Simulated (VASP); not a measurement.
# GaP: GW quasiparticle gap

How does the gap of GaP change from the starting functional to GW? The cell is of the wurtzite type, one of the forms listed for this formula. The start is a computed cell from the Materials Project.

Program: VASP 6.6.1. Level of theory: LDA; plane waves and PAW (Ga_d_GW, P_GW), in the first sound run; inputs show where later runs differ. Results are calculated unless marked as measured.

### Step 1. Starting point

The structure is hexagonal, space group P6_3mc (No. 186). The conventional cell has a = 3.842 Å, b = 3.842 Å, c = 6.333 Å, α = 90.00°, β = 90.00°, γ = 120.00°. Nearest to Ga lie 4 P at 2.36 to 2.37 Å. Nearest to P lie 4 Ga at 2.36 to 2.37 Å. Farther neighbours are not listed.

Structure file:

```xyz
4
Lattice="3.8417 0.0000 0.0000 -1.9209 3.3270 0.0000 0.0000 0.0000 6.3329" Properties=species:S:1:pos:R:3 pbc="T T T"
Ga    1.9209    1.1090    3.1668
Ga    0.0000    2.2180    0.0003
P     1.9209    1.1090    5.5346
P     0.0000    2.2180    2.3682
```

### Step 2. Ground state

The orbitals come from a self-consistent LDA run with a tight EDIFF and a narrow smearing. KPOINTS_OPT adds the bands along a path, which shows whether the mesh holds the band edges.

Input file INCAR:

```
SYSTEM = GaP
PREC = Accurate
ENCUT = 430
EDIFF = 1E-08
NELM = 100
ISMEAR = 0
SIGMA = 0.01
LREAL = .FALSE.
ALGO = Normal
GGA = CA
NBANDS = 24
LORBIT = 11
LWAVE = .TRUE.
LCHARG = .FALSE.
KPAR = 8
```

Input file POSCAR:

```
GaP
1.0
    3.8417188846      0.0000000000      0.0000000000
   -1.9208594423      3.3270261483      0.0000000000
    0.0000000000      0.0000000000      6.3329327300
Ga P
2 2
Direct
    0.6666666700      0.3333333300      0.5000544900
    0.3333333300      0.6666666700      0.0000544900
    0.6666666700      0.3333333300      0.8739455100
    0.3333333300      0.6666666700      0.3739455100
```

Input file KPOINTS:

```
Automatic mesh
0
Gamma
6 6 4
0 0 0
```

Input file KPOINTS_OPT:

```
Line mode
12
Line-mode
Reciprocal
  0.00000000   0.00000000   0.00000000 GAMMA
  0.50000000   0.00000000   0.00000000 M

  0.50000000   0.00000000   0.00000000 M
  0.33333333   0.33333333   0.00000000 K

  0.33333333   0.33333333   0.00000000 K
  0.00000000   0.00000000   0.00000000 GAMMA

  0.00000000   0.00000000   0.00000000 GAMMA
  0.00000000   0.00000000   0.50000000 A

  0.00000000   0.00000000   0.50000000 A
  0.50000000   0.00000000   0.50000000 L

  0.50000000   0.00000000   0.50000000 L
  0.33333333   0.33333333   0.50000000 H

  0.33333333   0.33333333   0.50000000 H
  0.00000000   0.00000000   0.50000000 A

  0.50000000   0.00000000   0.50000000 L
  0.50000000   0.00000000   0.00000000 M

  0.33333333   0.33333333   0.00000000 K
  0.33333333   0.33333333   0.50000000 H
```

PAW data sets: Ga_d_GW and P_GW (LDA family, release 64).

On the command line:

```sh
$ mpirun -np 8 vasp_std
```

Output:

```text
[banner, memory and clock lines left out]
running    8 mpi-ranks, on    1 nodes
 distrk:  each k-point on    1 cores,    8 groups
 distr:  one band on    1 cores,    1 groups

 POSCAR found type information on POSCAR GaP
 POSCAR found :  2 types and       4 ions
|                                                                             |
|           W    W    AA    RRRRR   N    N  II  N    N   GGGG   !!!           |
|           W    W   A  A   R    R  NN   N  II  NN   N  G    G  !!!           |
|           W    W  A    A  R    R  N N  N  II  N N  N  G       !!!           |
|           W WW W  AAAAAA  RRRRR   N  N N  II  N  N N  G  GGG   !            |
|           WW  WW  A    A  R   R   N   NN  II  N   NN  G    G                |
|           W    W  A    A  R    R  N    N  II  N    N   GGGG   !!!           |
|                                                                             |
|     For optimal performance we recommend to set                             |
|       NCORE = 2 up to number-of-cores-per-socket                            |
|     NCORE specifies how many cores store one orbital (NPAR=cpu/NCORE).      |
|     This setting can greatly improve the performance of VASP for DFT.       |
|     The default, NCORE=1 might be grossly inefficient on modern             |
|     multi-core architectures or massively parallel machines. Do your        |
|     Unfortunately you need to use the default for GW and RPA                |
|     calculations (for HF NCORE is supported but not extensively tested      |
|     yet).                                                                   |
|                                                                             |

 LDA part: xc-table for (Slater(with rela. corr.)+CA(PZ))
 , standard interpolation
 POSCAR, INCAR and KPOINTS ok, starting setup
 FFT: planning ... GRIDC
 FFT: planning ... GRID_SOFT
 FFT: planning ... GRID
 WAVECAR not read
 entering main loop
       N       E                     dE             d eps       ncg     rms          rms(c)
DAV:   1     0.319047763613E+03    0.31905E+03   -0.16651E+04  1008   0.172E+03
DAV:   2     0.128203619018E+02   -0.30623E+03   -0.30005E+03  1160   0.449E+02
DAV:   3    -0.198069269711E+02   -0.32627E+02   -0.32256E+02  1312   0.204E+02
DAV:   4    -0.214059652374E+02   -0.15990E+01   -0.15979E+01  1488   0.474E+01
DAV:   5    -0.214803094906E+02   -0.74344E-01   -0.74339E-01  1768   0.829E+00    0.677E+00
DAV:   6    -0.209259208209E+02    0.55439E+00   -0.11414E+00  1496   0.182E+01    0.376E+00
DAV:   7    -0.208272487382E+02    0.98672E-01   -0.33368E-01  1392   0.379E+00    0.122E+00
DAV:   8    -0.208183687141E+02    0.88800E-02   -0.20309E-02  1576   0.121E+00    0.148E-01
DAV:   9    -0.208182657422E+02    0.10297E-03   -0.21990E-03  1512   0.536E-01    0.426E-02
DAV:  10    -0.208183110037E+02   -0.45262E-04   -0.95984E-05  1568   0.767E-02    0.773E-03
DAV:  11    -0.208183134679E+02   -0.24642E-05   -0.54670E-06  1568   0.243E-02    0.284E-03
DAV:  12    -0.208183136549E+02   -0.18697E-06   -0.88559E-07  1712   0.778E-03    0.687E-04
DAV:  13    -0.208183136420E+02    0.12883E-07   -0.14512E-07  1496   0.481E-03    0.303E-04
DAV:  14    -0.208183136415E+02    0.46748E-09   -0.12100E-08   944   0.117E-03
   1 F= -.20818314E+02 E0= -.20818314E+02  d E =-.730610E-17
 Start KPOINTS_OPT (optional k-point list driver)
k-point batch [1-21\108]
       N       E                     dE             ncg
DAV:   1     0.247568143954E+04   -0.13968E+05     1008
DAV:   2    -0.394582221825E+04   -0.64215E+04     1136
DAV:   3    -0.468066953537E+04   -0.73485E+03     1328
DAV:   4    -0.471617039113E+04   -0.35501E+02     1424
DAV:   5    -0.471804342805E+04   -0.18730E+01     1704
DAV:   6    -0.471808725784E+04   -0.43830E-01     1664
DAV:   7    -0.471808824894E+04   -0.99110E-03     1704
DAV:   8    -0.471808828544E+04   -0.36509E-04     1568
DAV:   9    -0.471808828771E+04   -0.22653E-05     1712
DAV:  10    -0.471808828784E+04   -0.12599E-06     1224
DAV:  11    -0.471808828784E+04   -0.85329E-08     1024
[...]
k-point batch [106-108\108]
       N       E                     dE             ncg
DAV:   1     0.202544368107E+05   -0.30577E+04      144
DAV:   2     0.193506735943E+05   -0.90376E+03      168
DAV:   3     0.192589831478E+05   -0.91690E+02      192
DAV:   4     0.192547542839E+05   -0.42289E+01      208
DAV:   5     0.192544065896E+05   -0.34769E+00      280
DAV:   6     0.192544046816E+05   -0.19080E-02      232
DAV:   7     0.192544046235E+05   -0.58075E-04      232
DAV:   8     0.192544046207E+05   -0.27847E-05      240
DAV:   9     0.192544046206E+05   -0.14612E-06      232
DAV:  10     0.192544046206E+05   -0.11340E-07      200
DAV:  11     0.192544046206E+05   -0.42564E-09      136
 writing wavefunctions
```

It took 16 s on 8 MPI ranks of Intel Xeon 6975P-C (Granite Rapids), shared host; peak memory 1.6 GiB; 2 min of CPU time.

The logs omit lines about the potential files and the build; timing stands in the text.

OUTCAR, selected parts (step 2):

```text
ion  position               nearest neighbor table
   1  0.667  0.333  0.500-   4 2.36   4 2.36   4 2.36   3 2.37
   2  0.333  0.667  0.000-   3 2.36   3 2.36   3 2.36   4 2.37
   3  0.667  0.333  0.874-   2 2.36   2 2.36   2 2.36   1 2.37
   4  0.333  0.667  0.374-   1 2.36   1 2.36   1 2.36   2 2.37

  LATTYP: Found a hexagonal cell.
 ALAT       =     3.8417188846
 C/A-ratio  =     1.6484633364

 Subroutine GETGRP returns: Found 12 space group operations
 (whereof  6 operations were pure point group operations)

The static configuration has the point symmetry C_3v.
 The point group associated with its full space group is C_6v.

 Found     21 irreducible k-points:

   k-points           NKPTS =     21   k-points in BZ     NKDIM =     21   number of bands    NBANDS=     24

   dimension x,y,z NGX =    28 NGY =   28 NGZ =   48
   dimension x,y,z NGXF=    56 NGYF=   56 NGZF=   96

   ENCUT  =  430.0 eV  31.60 Ry    5.62 a.u.   6.50  6.50 10.71*2*pi/ulx,y,z

   NELECT =      36.0000    total number of electrons

 k-points in reciprocal lattice and weights: Automatic mesh
   0.00000000  0.00000000  0.00000000       0.007
   0.16666667  0.00000000  0.00000000       0.042
   0.33333333  0.00000000  0.00000000       0.042
   0.50000000  0.00000000  0.00000000       0.021
   0.16666667  0.16666667  0.00000000       0.042
   0.33333333  0.16666667  0.00000000       0.083
   0.33333333  0.33333333  0.00000000       0.014
   0.00000000  0.00000000  0.25000000       0.014
   0.16666667  0.00000000  0.25000000       0.083
[...]
0.33333333  0.16666667  0.50000000       0.083
   0.33333333  0.33333333  0.50000000       0.014

 average (electrostatic) potential at core
       1 -66.8940       2 -66.8940       3 -75.1839       4 -75.1839

 E-fermi :   4.3244

 k-point     1 :       0.0000    0.0000    0.0000
  band No.  band energies     occupation
    ...
     14       3.0125      2.00000
     15       3.0125      2.00000
     16       4.0813      2.00000
     17       4.2696      2.00000
     18       4.2696      2.00000
     19       5.4772      0.00000
     20       5.9183      0.00000
     21       7.8083      0.00000
     22       7.8083      0.00000
     23       8.1850      0.00000
    ...

 k-point     2 :       0.1667    0.0000    0.0000
  band No.  band energies     occupation
    ...
     14       1.2249      2.00000
     15       2.3191      2.00000
     16       2.5012      2.00000
     17       3.6929      2.00000
     18       3.9107      2.00000
     19       6.3720      0.00000
     20       6.9570      0.00000
     21       8.1011      0.00000
     22       8.4132      0.00000
     23       8.6052      0.00000
    ...

 k-point     3 :       0.3333    0.0000    0.0000
  band No.  band energies     occupation
    ...
     14      -0.2698      2.00000
     15      -0.0182      2.00000
     16       1.7779      2.00000
     17       2.5911      2.00000
     18       3.3035      2.00000
     19       5.8808      0.00000
     20       7.1630      0.00000
     21       8.2326      0.00000
     22       8.8564      0.00000
     23       9.1134      0.00000
    ...

  Total       -1.3675425     -1.3675425     -1.4344633      0.0000000      0.0000000      0.0000000
  in kB      -27.0685339    -27.0685339    -28.3931347      0.0000000      0.0000000      0.0000000
  external PRESSURE =     -27.5100675 kB  Pullay stress =       0.0000000 kB

  energy-cutoff  :      430.00
  volume of cell :       80.94
      direct lattice vectors                 reciprocal lattice vectors
     3.841718885  0.000000000  0.000000000     0.260300150  0.150284361  0.000000000
    -1.920859442  3.327026148  0.000000000     0.000000000  0.300568723  0.000000000
     0.000000000  0.000000000  6.332932730     0.000000000  0.000000000  0.157904725

 POSITION                                       TOTAL-FORCE (eV/Angst)
 -----------------------------------------------------------------------------------
      1.92086      1.10901      3.16681         0.000000     -0.000000     -0.005292
     -0.00000      2.21802      0.00035        -0.000000      0.000000     -0.005292
      1.92086      1.10901      5.53464         0.000000     -0.000000      0.005292
     -0.00000      2.21802      2.36817        -0.000000     -0.000000      0.005292
 -----------------------------------------------------------------------------------
    total drift:                               -0.000011      0.000007     -0.000121

  FREE ENERGIE OF THE ION-ELECTRON SYSTEM (eV)
  ---------------------------------------------------
  free  energy   TOTEN  =       -20.8183136415 eV

  energy  without entropy=      -20.8183136415  energy(sigma->0) =      -20.81831364

 total charge
# of ion       s       p       d       tot
------------------------------------------
    1        0.867   0.859   9.962  11.688
    2        0.867   0.859   9.962  11.688
    3        1.124   1.711   0.047   2.883
    4        1.124   1.711   0.047   2.883
--------------------------------------------------
tot          3.983   5.140  20.018  29.141

[... 3 further parts left out ...]
```

This step gave:

* free energy (TOTEN): -20.82 eV
* Fermi energy: 4.324 eV
* pressure: -2.751 GPa
* least gap on mesh and path: 1.208 eV
* least direct gap on mesh and path: 1.208 eV

The highest empty bands on the path are converged less tightly, to about 0.1 eV. The electronic bands at the labelled points (eV, zero at the valence-band top; v1 is the highest filled band, c1 the lowest empty one):

```tsv
point	v4	v3	v2	v1	c1	c2	c3	c4
Γ	-1.26	-0.19	0.00	0.00	1.21	1.65	3.54	3.54
0.45 of the way	-2.86	-2.06	-0.92	-0.59	1.94	2.89	4.23	4.42
M	-4.26	-2.78	-2.52	-1.22	1.37	2.73	3.68	4.53
0.55 of the way	-4.33	-3.54	-2.67	-2.32	2.55	3.30	4.17	5.46
K	-4.76	-3.17	-3.17	-2.92	2.05	4.89	4.89	6.66
0.45 of the way	-4.01	-3.13	-1.52	-1.40	3.18	3.32	3.99	4.08
Γ	-1.26	-0.19	0.00	0.00	1.21	1.65	3.54	3.54
0.55 of the way	-1.08	-1.08	-0.27	-0.27	1.45	2.54	3.79	3.79
A	-0.71	-0.71	-0.71	-0.71	1.98	1.98	4.32	4.32
0.55 of the way	-2.51	-2.51	-1.64	-1.64	2.18	2.18	4.14	4.14
L	-2.21	-2.21	-2.13	-2.13	1.53	1.53	2.91	2.91
0.55 of the way	-3.43	-3.43	-1.87	-1.87	2.21	2.21	4.17	4.17
H	-4.02	-4.02	-1.76	-1.76	2.34	2.34	4.66	4.66
0.45 of the way	-2.53	-2.53	-2.29	-2.29	2.97	2.97	4.38	4.38
A	-0.71	-0.71	-0.71	-0.71	1.98	1.98	4.32	4.32
jump to L	-2.21	-2.21	-2.13	-2.13	1.53	1.53	2.91	2.91
0.45 of the way	-3.42	-2.57	-1.96	-1.58	1.54	1.57	3.58	4.07
M	-4.26	-2.78	-2.52	-1.22	1.37	2.73	3.68	4.53
jump to K	-4.76	-3.17	-3.17	-2.92	2.05	4.89	4.89	6.66
0.45 of the way	-4.60	-3.25	-2.61	-2.61	2.71	3.69	3.69	6.24
H	-4.02	-4.02	-1.76	-1.76	2.34	2.34	4.66	4.66
```

Of the projections kept (Ga, P), the largest for each band there; the rest of the weight can lie on other orbitals:

```tsv
point	v4	v3	v2	v1	c1	c2	c3	c4
Γ	P 0.66	P 0.74	P 0.77	P 0.77	Ga 0.58	P 0.54	Ga 0.77	Ga 0.77
M	P 0.56	P 0.62	P 0.61	P 0.67	Ga 0.60	Ga 0.50	P 0.69	Ga 0.62
K	P 0.58	P 0.60	P 0.60	P 0.62	Ga 0.59	P 0.65	P 0.65	P 0.70
Γ	P 0.66	P 0.74	P 0.77	P 0.77	Ga 0.58	P 0.54	Ga 0.77	Ga 0.77
A	P 0.69	P 0.69	P 0.69	P 0.69	Ga 0.56	Ga 0.56	Ga 0.65	Ga 0.65
L	P 0.63	P 0.63	P 0.63	P 0.63	Ga 0.57	Ga 0.57	Ga 0.59	Ga 0.59
```

The electronic bands as a text plot (rows in eV, shown from -7.0 to 2.9 only):

```
    2.7 |  ++ ++++ +       ++   +   ++            +         +
    2.3 | ++      + + ++    +    +++  ++     +++++     +   + ++ +
    1.9 |++ ++       +       + +  +     +  ++           ++
    1.5 |+    ++++           ++ ++       ++              ++++
    1.1 |                     ++
    0.6 |
    0.2 |
   -0.2 |***                 *****
   -0.6 |  ***             **  *  **                   **
   -1.0 | * * ***         *     ** **                  *
   -1.4 |*** *   *       *  ****    ***              **   ***
   -1.8 | *   *   *     *   *   *      *** *******  * *  **     *
   -2.3 |   ** **  *       *         ** ***       ****   * *   *
   -2.7 |  ** ******* **  ***    *     *   *       *     **** *
   -3.1 |            *   *                  *     *          **
   -3.5 |    *    *** * * **      *          *            *    *
   -3.9 |   *          * **        **         ****     **  *    *
   -4.3 |    *******   ***        *  *               **     *  **
   -4.7 |     *     *** *             *             *        **
   -5.1 |      *                       *
   -5.6 |       ***    *         *                 *        *
   -6.0 |          ** *         *       *         *        *
   -6.4 |   **      ***   *              *       *        *  **
   -6.8 |***  ******   *** *****          *******        ****  **
         Γ      M    K        Γ   A       L    H       A|L M|K  H
```

The cell has a gap of 1.21 eV on mesh and path and a pressure of -2.8 GPa, which holds the misfit of the given cell and coordinates with this functional, and any error of cutoff, mesh and data sets. Spin-orbit coupling is left out, which can shift or reorder these edges.

### Step 3. Empty bands

The next step needs empty bands that the ground-state run didn't converge, so the Hamiltonian is diagonalised exactly for NBANDS bands, in a single step. LOPTICS writes the k-derivatives of the orbitals (WAVEDER), which give the long-wavelength limit of the screening.

Input file INCAR:

```
SYSTEM = GaP
PREC = Accurate
ENCUT = 430
ISMEAR = 0
SIGMA = 0.01
LREAL = .FALSE.
GGA = CA
NBANDS = 184
ALGO = Exact
NELM = 1
LWAVE = .TRUE.
LCHARG = .FALSE.
LOPTICS = .TRUE.
NEDOS = 1000
CSHIFT = 0.1
```

POSCAR is that of step 2.

KPOINTS is that of step 2.

On the command line:

```sh
$ mpirun -np 8 vasp_std
```

Output:

```text
[banner, memory and clock lines left out]
running    8 mpi-ranks, on    1 nodes
 distrk:  each k-point on    8 cores,    1 groups
 distr:  one band on    1 cores,    8 groups

 POSCAR found type information on POSCAR GaP
 POSCAR found :  2 types and       4 ions
 [... a notice as in an earlier step ...]

 LDA part: xc-table for (Slater(with rela. corr.)+CA(PZ))
 , standard interpolation
 found WAVECAR, reading the header
  number of bands has changed, file:    24 present:   184
  trying to continue reading WAVECAR, but it might fail
 POSCAR, INCAR and KPOINTS ok, starting setup
 FFT: planning ... GRIDC
 FFT: planning ... GRID_SOFT
 FFT: planning ... GRID
 reading WAVECAR
 random initialization beyond band           24
 the WAVECAR file was read successfully
 initial charge from wavefunction
 entering main loop
       N       E                     dE             d eps       ncg     rms          rms(c)
DIA:   1    -0.208183136432E+02   -0.20818E+02    0.00000E+00     0   0.000E+00
   1 F= -.20818314E+02 E0= -.20818314E+02  d E =-.342940E-12
 writing wavefunctions
 optical routines
 imaginary and real dielectric function
 recalculating local potential from charge density
 direction            1
 direction            2
 direction            3
```

Wall time 19 s (8 MPI ranks); peak memory 2.5 GiB; 2.5 min of CPU time.

OUTCAR, selected parts (step 3):

```text
 Found     21 irreducible k-points:

   k-points           NKPTS =     21   k-points in BZ     NKDIM =     21   number of bands    NBANDS=    184

   NELECT =      36.0000    total number of electrons

 E-fermi :   4.3135

 k-point     3 :       0.3333    0.0000    0.0000
  band No.  band energies     occupation
    ...
     14      -0.2698      2.00000
     15      -0.0182      2.00000
     16       1.7779      2.00000
     17       2.5911      2.00000
     18       3.3035      2.00000
     19       5.8808      0.00000
     20       7.1630      0.00000
     21       8.2327      0.00000
     22       8.8564      0.00000
     23       9.1134      0.00000
    ...

 k-point     6 :       0.3333    0.1667    0.0000
  band No.  band energies     occupation
    ...
     14      -1.1132      2.00000
     15       0.0158      2.00000
     16       0.6377      2.00000
     17       1.9505      2.00000
     18       2.1625      2.00000
     19       7.0024      0.00000
     20       7.4338      0.00000
     21       8.2422      0.00000
     22       9.5042      0.00000
     23      10.0008      0.00000
    ...

  Total       -1.3596542     -1.3596542     -1.4261749      0.0000000      0.0000000      0.0000000
  in kB      -26.9123963    -26.9123963    -28.2290786      0.0000000      0.0000000      0.0000000
  external PRESSURE =     -27.3512904 kB  Pullay stress =       0.0000000 kB

 POSITION                                       TOTAL-FORCE (eV/Angst)
 -----------------------------------------------------------------------------------
      1.92086      1.10901      3.16681        -0.000000      0.000000     -0.005344
     -0.00000      2.21802      0.00035         0.000000     -0.000000     -0.005344
      1.92086      1.10901      5.53464         0.000000     -0.000000      0.005344
     -0.00000      2.21802      2.36817         0.000000      0.000000      0.005344
 -----------------------------------------------------------------------------------
    total drift:                               -0.000011      0.000007     -0.000091

  FREE ENERGIE OF THE ION-ELECTRON SYSTEM (eV)
  ---------------------------------------------------
  free  energy   TOTEN  =       -20.8183136432 eV

  energy  without entropy=      -20.8183136432  energy(sigma->0) =      -20.81831364

 plasma frequency squared (from intraband transitions) (eV^2)
  --------------------------------------------------------------------------------------
       0.000       0.000       0.000
       0.000       0.000       0.000
       0.000       0.000       0.000

[... 12 parts as in an earlier step ...]

[... 1 further part left out ...]
```

The gap is read on the k-mesh alone, so it is an upper bound where the band edges lie off the mesh.

This step gave:

```yaml
gap_on_the_k_mesh: 1.208 eV
least_direct_gap_on_the_k_mesh: 1.208 eV
```

WAVECAR now holds 184 bands for 36 electrons. Its independent-particle dielectric tensor has xx, yy, zz = 13.3, 13.3, 11.8 on this mesh, which isn't tested for convergence in mesh or bands and lacks local fields.

(Part 1 of 3 ends here.)

[Lines on the potential files, build, host, timing and source positions are cut from VASP's logs without a mark.]

[Logs are printed without paths, hosts, clocks, repeated set-up lines and the standing remarks that a program may print on its own settings, such as how far it seeks lower states.]

[Hosts, paths, dates, database ids (printed as entryN), source tags and the programs' standing remarks are cut or masked in the printed files.]

[Pressures printed for these runs are not shown converged in the cutoff: they can be off by several GPa and have the wrong sign.]

[In band tables of VASP the shares of atoms and orbitals are scaled to a sum of 1 inside the atoms' spheres.]
